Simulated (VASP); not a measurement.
# Ta3Cu (I4/mmm) in VASP: reference runs, part 2 of 2

VASP 6.6.1. Earlier steps stand in the parts before.

## Step 3: Single point, PBE (atoms moved at random, drawn with an rms of 0.05 Å)

Input file INCAR:

```
SYSTEM = Ta3Cu
PREC = Accurate
ENCUT = 520
EDIFF = 1E-7
ISMEAR = -1
SIGMA = 0.05
LREAL = .FALSE.
LASPH = .TRUE.
NELM = 60
ALGO = Normal
ISIF = 2
LWAVE = .FALSE.
LCHARG = .FALSE.
GGA = PE
NBANDS = 30
```

Input file KPOINTS:

```
regular mesh
0
G
  9 9 9
  0 0 0
```

Input file POSCAR:

```
Ta3Cu
1.0
   -2.0065070000      2.0065070000      4.2081700000
    2.0065070000     -2.0065070000      4.2081700000
    2.0065070000      2.0065070000     -4.2081700000
Ta Cu
3 1
Direct
    0.5018490000      0.4935900000     -0.0082050000
    0.2539650000      0.7497910000      0.4980540000
    0.7401210000      0.2482150000      0.4969300000
   -0.0005630000     -0.0013240000     -0.0062980000
```

Potentials or basis: VASP PAW PBE potentials, release 64 (Ta_pv, Cu).

Started as:

```console
cat potpaw_PBE.64/Ta_pv/POTCAR potpaw_PBE.64/Cu/POTCAR > POTCAR
mpirun -np 1 vasp_std > vasp.out
```

OUTCAR:

```text
SYSTEM = Ta3Cu
   PREC = Accurate
   ENCUT = 520
   EDIFF = 1E-7
   ISMEAR = -1
   LREAL = .FALSE.
   LASPH = .TRUE.
   NELM = 60
   ISIF = 2
   GGA = PE

 ion  position               nearest neighbor table
   1  0.502  0.494  0.992-   4 2.82   4 2.83   3 2.84   4 2.84   4 2.86   2 2.89   3 2.90   2 2.91
                             2 2.92   2 2.92   3 2.93   3 2.96
   2  0.254  0.750  0.498-   3 2.80   3 2.84   3 2.84   3 2.87   1 2.89   4 2.89   4 2.91   1 2.91
                             4 2.91   4 2.91   1 2.92   1 2.92
   3  0.740  0.248  0.497-   2 2.80   2 2.84   1 2.84   2 2.84   4 2.86   2 2.87   4 2.88   1 2.90
                             1 2.93   4 2.93   1 2.96   4 2.96
   4  0.999  0.999  0.994-   1 2.82   1 2.83   1 2.84   1 2.86   3 2.86   3 2.88   2 2.89   2 2.91
                             2 2.91   2 2.91   3 2.93   3 2.96

  LATTYP: Found a body centered tetragonal cell.
 ALAT       =     4.0130140000
 C/A-ratio  =     2.0972615595

  Lattice vectors:

 A1 = (  -2.0065070000,   2.0065070000,   4.2081700000)
 A2 = (   2.0065070000,  -2.0065070000,   4.2081700000)
 A3 = (   2.0065070000,   2.0065070000,  -4.2081700000)

Analysis of symmetry for initial positions (statically):
=====================================================================
 Subroutine PRICEL returns:
 Original cell was already a primitive cell.

 Routine SETGRP: Setting up the symmetry group for a
 body centered tetragonal supercell.

 Subroutine GETGRP returns: Found  1 space group operations
 (whereof  1 operations were pure point group operations)
 out of a pool of 16 trial point group operations.

The static configuration has the point symmetry C_1 .

Analysis of symmetry for dynamics (positions and initial velocities):
=====================================================================
 Subroutine PRICEL returns:
 Original cell was already a primitive cell.

 Routine SETGRP: Setting up the symmetry group for a
 body centered tetragonal supercell.

 Subroutine GETGRP returns: Found  1 space group operations
 (whereof  1 operations were pure point group operations)
 out of a pool of 16 trial point group operations.

The dynamic configuration has the point symmetry C_1 .

 Subroutine INISYM returns: Found  1 space group operations
 (whereof  1 operations are pure point group operations),
 and found     1 'primitive' translations

----------------------------------------------------------------------------------------

                                     Primitive cell

  volume of cell :      67.7696

  direct lattice vectors                    reciprocal lattice vectors
    -2.006507000  2.006507000  4.208170000     0.000000000  0.249189263  0.118816493
     2.006507000 -2.006507000  4.208170000     0.249189263  0.000000000  0.118816493
     2.006507000  2.006507000 -4.208170000     0.249189263  0.249189263  0.000000000

  length of vectors
     5.075513317  5.075513317  5.075513317     0.276066383  0.276066383  0.352406835

  position of ions in fractional coordinates (direct lattice)
     0.501849000  0.493590000  0.991795000
     0.253965000  0.749791000  0.498054000
     0.740121000  0.248215000  0.496930000
     0.999437000  0.998676000  0.993702000

  ion indices of the primitive-cell ions
   primitive index   ion index
[... 28 lines left out ...]

 Found    365 irreducible k-points:

 Following reciprocal coordinates:
            Coordinates               Weight
  0.000000  0.000000  0.000000      1.000000
  0.111111  0.000000 -0.000000      2.000000
  0.000000  0.111111 -0.000000      2.000000
  0.000000  0.111111 -0.111111      2.000000
  0.111111  0.000000 -0.111111      2.000000
  0.222222  0.000000 -0.000000      2.000000
[... 16 lines left out ...]
  0.000000  0.333333 -0.111111      2.000000
  0.111111  0.222222 -0.333333      2.000000
 [... further k-points ...]
   k-points           NKPTS =    365   k-points in BZ     NKDIM =    365   number of bands    NBANDS=     30
   number of dos      NEDOS =    301   number of ions     NIONS =      4
   total plane-waves  NPLWV =  64000
   dimension x,y,z NGX =    40 NGY =   40 NGZ =   40
   dimension x,y,z NGXF=    80 NGYF=   80 NGZF=   80
   ions per type =               3   1
   NGX,Y,Z   is equivalent  to a cutoff of  13.10, 13.10, 13.10 a.u.
   NGXF,Y,Z  is equivalent  to a cutoff of  26.20, 26.20, 26.20 a.u.
 SYSTEM =  Ta3Cu
   PREC   = accura    normal or accurate (medium, high low for compatibility)
   ISTART =      0    job   : 0-new  1-cont  2-samecut
   ICHARG =      2    charge: 1-file 2-atom 10-const
   ISPIN  =      1    spin polarized calculation?
   LNONCOLLINEAR =      F non collinear calculations
   LSORBIT =      F    spin-orbit coupling
   LASPH  =      T    aspherical Exc in radial PAW
   ENCUT  =  520.0 eV  38.22 Ry    6.18 a.u.   9.44  9.44  9.44*2*pi/ulx,y,z
   NELM   =     60;   NELMIN=  2; NELMDL= -5     # of ELM steps
   EDIFF  = 0.1E-06   stopping-criterion for ELM
   LREAL  =      F    real-space projection
   EDIFFG = 0.1E-05   stopping-criterion for IOM
   NSW    =      0    number of steps for IOM
   IBRION =     -1    ionic relax: 0-MD 1-quasi-New 2-CG
   NFREE  =      0    steps in history (QN), initial steepest desc. (CG)
   ISIF   =      2    stress and relaxation
   ISYM   =      2    0-nonsym 1-usesym 2-fastsym
   POTIM  = 0.5000    time-step for ionic-motion
   TEBEG  =    0.0;   TEEND  =   0.0 temperature during run
   PSTRESS=    0.0 pullay stress
   NELECT =      44.0000    total number of electrons
   NUPDOWN=      -1.0000    fix difference up-down
   EMIN   =  10.00;   EMAX   =-10.00  energy-range for DOS
   EFERMI =   0.00;   METHOD = LEGACY
   ISMEAR =    -1;   SIGMA  =   0.05  broadening in eV -4-tet -1-fermi 0-gaus
   EFERMI_NEDOS =   21; number of points for ismear=-14 and -15
   IALGO  =     38    algorithm
   IMIX   =      4    mixing-type and parameters
     AMIX     =   0.40;   BMIX     =  1.00
     AMIX_MAG =   1.60;   BMIX_MAG =  1.00
  volume/ion in A,a.u.               =      16.94       114.33
  Fermi-wavevector in a.u.,A,eV,Ry     =   1.417580  2.678837 27.341349  2.009532
  Thomas-Fermi vector in A             =   2.538795
   LORBIT       =      0    0 simple, 1 ext, 2 COOP (PROOUT), +10 PAW based schemes
   GGA     = PE    functional components
   LHFCALC =     F    Hartree Fock is set to
   AEXX    =    0.0000 exact exchange contribution
   IVDW    =     0    specifies the selected vdW correction
   LEPSILON=     F    determine dielectric tensor
   LRPA    =     F    only Hartree local field effects (RPA)
 non-spin polarized calculation
  energy-cutoff  :      520.00
  volume of cell :       67.77
 maximum number of plane-waves:      1863
 NGX is ok and might be reduce to    40
   NGX = 19   NGY = 19   NGZ = 19

 number of electron      44.0000001 magnetization

 Free energy of the ion-electron system (eV)
  ---------------------------------------------------
  ext. energy  EPLUGINS =         0.00000000
  ---------------------------------------------------
  free energy    TOTEN  =       -38.49758483 eV

  energy without entropy =      -38.46278914  energy(sigma->0) =      -38.48018698

 E-fermi :   5.9960     XC(G=0): -12.4814

 val. band max:        5.9949648414   @ k =  -0.3333  -0.3333   0.2222
 cond. band min:       5.9966974181   @ k =   0.3333  -0.2222  -0.2222
 fundamental gap:      0.0017325766
 Fermi energy:         5.9960320736

 k-point     1 :       0.0000    0.0000    0.0000
  band No.  band energies     occupation
      1     -28.6215      2.00000
      2     -28.4693      2.00000
      3     -28.4652      2.00000
      4     -28.2696      2.00000
      5     -28.2594      2.00000
      6     -28.1076      2.00000
[... 781 lines left out ...]
     29      10.2313      0.00000
     30      11.0341      0.00000

 [... further k-points ...]

------------------------ aborting loop because EDIFF is reached ----------------------------------------

  FORCE on cell =-STRESS in cart. coord.  units (eV):
  Direction    XX          YY          ZZ          XY          YZ          ZX
  --------------------------------------------------------------------------------------
  -------------------------------------------------------------------------------------
  Total        0.5960622      0.2797966      0.2059936     -0.0065982     -0.0933079     -0.0698632
  in kB       14.0918342      6.6148265      4.8700078     -0.1559916     -2.2059444     -1.6516751
  external PRESSURE =       8.5255562 kB  Pullay stress =       0.0000000 kB

 VOLUME and BASIS-vectors are now :
 -----------------------------------------------------------------------------
  energy-cutoff  :      520.00
  volume of cell :       67.77
      direct lattice vectors                 reciprocal lattice vectors
    -2.006507000  2.006507000  4.208170000     0.000000000  0.249189263  0.118816493
     2.006507000 -2.006507000  4.208170000     0.249189263  0.000000000  0.118816493
     2.006507000  2.006507000 -4.208170000     0.249189263  0.249189263  0.000000000

 POSITION                                       TOTAL-FORCE (eV/Angst)
 -----------------------------------------------------------------------------------
      1.97347      2.00662      0.01533         0.321280     -0.089409     -0.308149
      1.99423      0.00447      2.12808         0.093090     -0.238344     -0.008306
      0.01008      1.98411      2.06792        -0.380011      0.290174      0.464584
      1.99234      1.99540      4.22673        -0.034360      0.037579     -0.148128
 -----------------------------------------------------------------------------------
    total drift:                               -0.000149     -0.000133      0.000062

  FREE ENERGIE OF THE ION-ELECTRON SYSTEM (eV)
  ---------------------------------------------------
  free  energy   TOTEN  =       -38.4975848312 eV

  energy  without entropy=      -38.4627891364  energy(sigma->0) =      -38.48018698
```

OSZICAR:

```text
N       E                     dE             d eps       ncg     rms          rms(c)
DAV:   1     0.407569530695E+03    0.40757E+03   -0.23420E+04 22468   0.177E+03
DAV:   2    -0.182238450454E+02   -0.42579E+03   -0.41392E+03 22872   0.460E+02
DAV:   3    -0.415401925325E+02   -0.23316E+02   -0.21695E+02 28030   0.103E+02
[... 16 lines left out ...]
DAV:  20    -0.384975872628E+02    0.44751E-06   -0.30517E-06 28124   0.118E-02    0.153E-02
DAV:  21    -0.384975864087E+02    0.85415E-06   -0.24505E-07 19126   0.118E-02    0.124E-02
DAV:  22    -0.384975851252E+02    0.12835E-05   -0.27518E-06 30918   0.312E-02    0.496E-03
DAV:  23    -0.384975848472E+02    0.27794E-06   -0.85769E-07 26536   0.186E-02    0.265E-03
DAV:  24    -0.384975848312E+02    0.16050E-07   -0.16978E-07 17298   0.343E-03
   1 F= -.38497585E+02 E0= -.38480187E+02  d E =-.347957E-01
```

Wall time 32 min (1 thread of Intel Xeon Platinum 8559C (Emerald Rapids), shared host); peak memory 0.74 GiB.

What came out:

```yaml
Free_energy: -38.4976 eV
Pressure: 0.9 GPa
Largest_force: 0.667 eV/Å
Band_gap_on_the_k_mesh: none (metal or under the smearing width)
```

Forces in eV/Å, atoms in the order of the input:
```
Ta   0.321 -0.089 -0.308
Ta   0.093 -0.238 -0.008
Ta  -0.380  0.290  0.465
Cu  -0.034  0.038 -0.148
```

Levels at points of the mesh, in eV from the Fermi level:
```
           k point  band 20  band 21  band 22  band 23  band 24  band 25
(0.00, 0.00, 0.00)    -1.62    -0.22    -0.14     0.06     1.88     2.35
```
